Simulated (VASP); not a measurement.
# Si (P-1) in VASP: notebook, part 2 of 2

VASP 6.6.1. Earlier steps stand in the parts before.

**3. Single point, PBE**

File INCAR:

```
SYSTEM = Si
PREC = Accurate ; ENCUT = 500
EDIFF = 1E-6 ; ISMEAR = -1
SIGMA = 0.05 ; LREAL = .False.
LASPH = .True. ; NELM = 120
ALGO = Normal ; ISIF = 2
LWAVE = .False. ; LCHARG = .False.
GGA = PE ; NBANDS = 11
GGA_COMPAT = .False.
```

File KPOINTS:

```
regular mesh
0
Gamma
  4 4 4
  0 0 0
```

File POSCAR:

```
Si
1.0
    0.0219700000      2.7110900000      2.7128100000
    2.6765400000      0.0503000000      2.6844800000
    2.7323400000      2.7385600000     -0.0055000000
Si
2
Direct
    0.7655700000      0.7120700000      0.7585600000
    0.5018225070      0.4916982953      0.5204710965
```

Potentials or basis: VASP PAW PBE potentials, release 64 (Si).

The run is started by

```console
$ cat potpaw_PBE.64/Si/POTCAR > POTCAR
$ mpirun -np 1 vasp_std > vasp.out
```

OUTCAR:

```text
SYSTEM = Si
   PREC = Accurate
   ENCUT = 500
   EDIFF = 1E-6
   ISMEAR = -1
   LREAL = .False.
   LASPH = .True.
   NELM = 120
   ISIF = 2
   GGA = PE

 ion  position               nearest neighbor table
   1  0.766  0.712  0.759-   2 2.27   2 2.29   2 2.39   2 2.40
   2  0.502  0.492  0.520-   1 2.27   1 2.29   1 2.39   1 2.40

  LATTYP: Found a triclinic cell.
 ALAT       =     3.7911514520
 B/A-ratio  =     1.0116555980
 C/A-ratio  =     1.0032306973
 COS(alpha) =     0.0005528027
 COS(beta)  =     0.4810666686
 COS(gamma) =     0.5142691838

  Lattice vectors:

 A1 = (   2.6765400000,   0.0503000000,   2.6844800000)
 A2 = (   0.0219700000,   2.7110900000,   2.7128100000)
 A3 = (  -0.0558000000,  -2.6882600000,   2.6899800000)

Analysis of symmetry for initial positions (statically):
=====================================================================
 Subroutine PRICEL returns:
 Original cell was already a primitive cell.

 Routine SETGRP: Setting up the symmetry group for a
 triclinic supercell.

[... 175 lines left out ...]
  band No.  band energies     occupation
      1      -6.0535      2.00000
      2       5.4885      2.00000
      3       6.0758      1.99754
      4       6.6401      0.02010
      5       8.2631      0.00000
      6       8.6078      0.00000
      7       8.8474      0.00000
      8       9.7191      0.00000
      9      13.7287      0.00000
     10      13.8497      0.00000
     11      14.0522      0.00000
[... 309 lines left out ...]
 k-point    24 :       0.2500   -0.2500    0.2500
  band No.  band energies     occupation
      1      -3.2823      2.00000
      2      -0.1375      2.00000
      3       2.2000      2.00000
      4       3.7730      2.00000
      5       7.4614      0.00000
      6      10.3875      0.00000
      7      11.5845      0.00000
      8      11.7513      0.00000
      9      16.4843      0.00000
     10      17.0975      0.00000
     11      18.6703      0.00000

 [... further k-points ...]

------------------------ aborting loop because EDIFF is reached ----------------------------------------

  FORCE on cell =-STRESS in cart. coord.  units (eV):
  Direction    XX          YY          ZZ          XY          YZ          ZX
  --------------------------------------------------------------------------------------
  -------------------------------------------------------------------------------------
  Total        1.0178214      1.2326720      1.1191511     -0.1992838      1.0961578      0.2581491
  in kB       41.5200954     50.2845184     45.6536517     -8.1294054     44.7156816     10.5307054
  external PRESSURE =      45.8194218 kB  Pullay stress =       0.0000000 kB

 VOLUME and BASIS-vectors are now :
 -----------------------------------------------------------------------------
  energy-cutoff  :      500.00
  volume of cell :       39.28
      direct lattice vectors                 reciprocal lattice vectors
     0.021970000  2.711090000  2.712810000    -0.187186693  0.187129326  0.183126739
     2.676540000  0.050300000  2.684480000     0.189534653 -0.188728459  0.187073832
     2.732340000  2.738560000 -0.005500000     0.181827814  0.183369580 -0.184725872

 POSITION                                       TOTAL-FORCE (eV/Angst)
 -----------------------------------------------------------------------------------
      3.99535      4.18871      3.98421         1.327626      0.200225      0.245875
      2.74918      2.81056      2.67844        -1.327626     -0.200225     -0.245875
 -----------------------------------------------------------------------------------
    total drift:                                0.000000      0.000000     -0.000000

  FREE ENERGIE OF THE ION-ELECTRON SYSTEM (eV)
  ---------------------------------------------------
  free  energy   TOTEN  =       -10.5556630801 eV

  energy  without entropy=      -10.5533952777  energy(sigma->0) =      -10.55452918
```

OSZICAR:

```text
N       E                     dE             d eps       ncg     rms          rms(c)
DAV:   1     0.873045616034E+01    0.87305E+01   -0.32751E+03   800   0.574E+02
DAV:   2    -0.101791401976E+02   -0.18910E+02   -0.17887E+02  1050   0.855E+01
DAV:   3    -0.107624889574E+02   -0.58335E+00   -0.58194E+00   999   0.134E+01
DAV:   4    -0.107670573567E+02   -0.45684E-02   -0.45674E-02   970   0.149E+00
DAV:   5    -0.107671036020E+02   -0.46245E-04   -0.46245E-04  1024   0.140E-01    0.510E+00
DAV:   6    -0.106178619023E+02    0.14924E+00   -0.84837E-02   930   0.123E+00    0.310E+00
DAV:   7    -0.105537041644E+02    0.64158E-01   -0.14840E-01   930   0.174E+00    0.256E-01
DAV:   8    -0.105552009045E+02   -0.14967E-02   -0.57087E-03   955   0.448E-01    0.114E-01
DAV:   9    -0.105555907157E+02   -0.38981E-03   -0.56327E-04   945   0.119E-01    0.589E-02
DAV:  10    -0.105556448038E+02   -0.54088E-04   -0.35250E-05   995   0.360E-02    0.228E-02
DAV:  11    -0.105556630620E+02   -0.18258E-04   -0.26143E-05   944   0.287E-02    0.619E-03
DAV:  12    -0.105556630801E+02   -0.18098E-07   -0.32462E-07   761   0.362E-03
   1 F= -.10555663E+02 E0= -.10554529E+02  d E =-.226780E-02
```

stdout:

```text
POSCAR found type information on POSCAR Si
 POSCAR found :  1 types and       2 ions
 scaLAPACK will be used
 LDA part: xc-table for (Slater+PW92), standard interpolation
 POSCAR, INCAR and KPOINTS ok, starting setup
 FFT: planning ... GRIDC
 FFT: planning ... GRID_SOFT
 FFT: planning ... GRID
 WAVECAR not read
 entering main loop
```

It took 7.2 s on 1 thread of Intel Xeon Platinum 8559C (Emerald Rapids), shared host; peak memory 0.14 GiB.

Results:

| Property | Result |
| --- | --- |
| Free energy | -10.5557 eV |
| Pressure | 4.6 GPa |
| Largest force | 1.365 eV/Å |
| Band gap on the k mesh | zero (band 4 reaches 6.64 eV, above the bottom of band 5 at 6.39 eV) |

Forces on the atoms (eV/Å):
```
Si   1.328  0.200  0.246
Si  -1.328 -0.200 -0.246
```

Caveat: the k points lie up to 0.51 Å⁻¹ apart; forces of over 1 eV/Å act on the atoms, so gaps and moduli don't describe the material at rest.

**4. Single point, PBE**

File INCAR:

```
SYSTEM = Si
PREC     = Accurate       ! precision mode
ENCUT    = 500            ! plane-wave cutoff, eV
EDIFF    = 1E-6           ! SCF threshold, eV
ISMEAR   = -1             ! smearing method
SIGMA    = 0.05           ! smearing width, eV
LREAL    = .FALSE.        ! projectors in reciprocal space
LASPH    = .TRUE.         ! aspherical terms in the spheres
NELM     = 120            ! most SCF steps
ALGO     = Normal         ! electronic algorithm
ISIF     = 2              ! what is computed and relaxed
LWAVE    = .FALSE.        ! write WAVECAR
LCHARG   = .FALSE.        ! write CHGCAR
GGA      = PE             ! functional
NBANDS   = 11             ! bands
GGA_COMPAT= .FALSE.
```

File KPOINTS:

```
Automatic mesh
0
G
  4 4 4
  0 0 0
```

POSCAR: that of step 3 with these lines changed.

```diff
@@ -9,2 +9,2 @@
     0.7655700000      0.7120700000      0.7585600000
-    0.5018225070      0.4916982953      0.5204710965
+    0.5003574930      0.4902017047      0.5219489035
```

The run is started by

```console
$ cat potpaw_PBE.64/Si/POTCAR > POTCAR
$ mpirun -np 1 vasp_std > vasp.out
```

It took 7.2 s on 1 thread of Intel Xeon Platinum 8559C (Emerald Rapids), shared host; peak memory 0.15 GiB.

Results (log left out):

- Free energy: -10.5572 eV
- Pressure: 4.6 GPa
- Largest force: 1.338 eV/Å
- Band gap on the k mesh: zero (band 4 reaches 6.62 eV, above the bottom of band 5 at 6.39 eV)

Forces in eV/Å, atoms in the order of the input:
```
Si   1.320  0.164  0.141
Si  -1.320 -0.164 -0.141
```

Stress tensor (GPa, compression positive):
```
 4.14 -1.20  0.98
-1.20  5.02  4.50
 0.98  4.50  4.63
```

Levels at points of the mesh, in eV from the Fermi level:
```tsv
k point	band 1	band 2	band 3	band 4	band 5	band 6	band 7	band 8
(0.00, 0.00, 0.00)	-12.47	-0.92	-0.34	0.20	1.84	2.19	2.43	3.30
(0.50, 0.00, 0.00)	-9.98	-7.62	-1.83	-1.26	1.22	2.68	3.32	7.37
(0.00, 0.50, 0.00)	-10.08	-7.15	-2.04	-1.50	0.90	2.43	3.05	7.07
(0.50, 0.50, 0.00)	-8.29	-8.26	-3.44	-3.03	0.04	0.52	9.83	10.02
(0.00, 0.00, 0.50)	-10.28	-7.24	-1.89	-1.19	1.33	2.71	3.17	7.37
(0.50, 0.00, 0.50)	-8.32	-8.21	-3.32	-3.18	0.21	0.33	9.88	9.90
(0.00, 0.50, 0.50)	-8.53	-7.93	-3.53	-3.07	-0.03	0.57	9.72	9.93
(0.50, 0.50, 0.50)	-10.02	-7.75	-1.65	-1.22	1.41	2.82	3.42	7.54
```

Caveat: the k points lie up to 0.51 Å⁻¹ apart; forces of over 1 eV/Å act on the atoms, so gaps and moduli don't describe the material at rest.

**5. Single point, PBE**

File INCAR:

```
SYSTEM = Si
PREC = Accurate
ENCUT = 500
EDIFF = 1E-6
ISMEAR = -1
SIGMA = 0.05
LREAL = .FALSE.
LASPH = .TRUE.
NELM = 120
ALGO = Normal
ISIF = 2
LWAVE = .FALSE.
LCHARG = .FALSE.
GGA = PE
NBANDS = 11
GGA_COMPAT = .FALSE.
```

File KPOINTS:

```
regular mesh
0
G
  4 4 4
  0 0 0
```

POSCAR: that of step 4 with these lines changed.

```diff
@@ -9,2 +9,2 @@
     0.7655700000      0.7120700000      0.7585600000
-    0.5003574930      0.4902017047      0.5219489035
+    0.5040200278      0.4939431813      0.5182543861
```

Potentials or basis: VASP PAW PBE potentials, release 64 (Si).

The run is started by

```console
$ cat potpaw_PBE.64/Si/POTCAR > POTCAR
$ mpirun -np 1 vasp_std > vasp.out
```

OUTCAR:

```text
SYSTEM = Si
   PREC = Accurate
   ENCUT = 500
   EDIFF = 1E-6
   ISMEAR = -1
   LREAL = .FALSE.
   LASPH = .TRUE.
   NELM = 120
   ISIF = 2
   GGA = PE

 ion  position               nearest neighbor table
   1  0.766  0.712  0.759-   2 2.26   2 2.30   2 2.40   2 2.40
   2  0.504  0.494  0.518-   1 2.26   1 2.30   1 2.40   1 2.40

  LATTYP: Found a triclinic cell.
 ALAT       =     3.7911514520
 B/A-ratio  =     1.0116555980
 C/A-ratio  =     1.0032306973
[... 529 lines left out ...]

------------------------ aborting loop because EDIFF is reached ----------------------------------------

  FORCE on cell =-STRESS in cart. coord.  units (eV):
  Direction    XX          YY          ZZ          XY          YZ          ZX
  --------------------------------------------------------------------------------------
  -------------------------------------------------------------------------------------
  Total        1.0256620      1.2384570      1.0935870     -0.0574511      1.0859328      0.2849117
  in kB       41.8399401     50.5205073     44.6108118     -2.3436104     44.2985729     11.6224320
  external PRESSURE =      45.6570864 kB  Pullay stress =       0.0000000 kB

 VOLUME and BASIS-vectors are now :
 -----------------------------------------------------------------------------
  energy-cutoff  :      500.00
  volume of cell :       39.28
      direct lattice vectors                 reciprocal lattice vectors
     0.021970000  2.711090000  2.712810000    -0.187186693  0.187129326  0.183126739
     2.676540000  0.050300000  2.684480000     0.189534653 -0.188728459  0.187073832
     2.732340000  2.738560000 -0.005500000     0.181827814  0.183369580 -0.184725872

 POSITION                                       TOTAL-FORCE (eV/Angst)
 -----------------------------------------------------------------------------------
      3.99535      4.18871      3.98421         1.340329      0.252767      0.404524
      2.74918      2.81056      2.69044        -1.340329     -0.252767     -0.404524
 -----------------------------------------------------------------------------------
    total drift:                                0.000000      0.000000     -0.000001

  FREE ENERGIE OF THE ION-ELECTRON SYSTEM (eV)
  ---------------------------------------------------
  free  energy   TOTEN  =       -10.5517611571 eV

  energy  without entropy=      -10.5494819949  energy(sigma->0) =      -10.55062158
```

It took 6.8 s on 1 thread of Intel Xeon Platinum 8559C (Emerald Rapids), shared host; peak memory 0.15 GiB.

Results:

```yaml
Free_energy: -10.5518 eV
Pressure: 4.6 GPa
Largest_force: 1.423 eV/Å
Band_gap_on_the_k_mesh: zero (band 4 reaches 6.67 eV, above the bottom of band 5 at 6.38 eV)
```

Forces on the atoms (eV/Å):
```
Si   1.340  0.253  0.405
Si  -1.340 -0.253 -0.405
```

Stress tensor (GPa, compression positive):
```
 4.18 -0.23  1.16
-0.23  5.05  4.43
 1.16  4.43  4.46
```

Caveat: the k points lie up to 0.51 Å⁻¹ apart; forces of over 1 eV/Å act on the atoms, so gaps and moduli don't describe the material at rest.
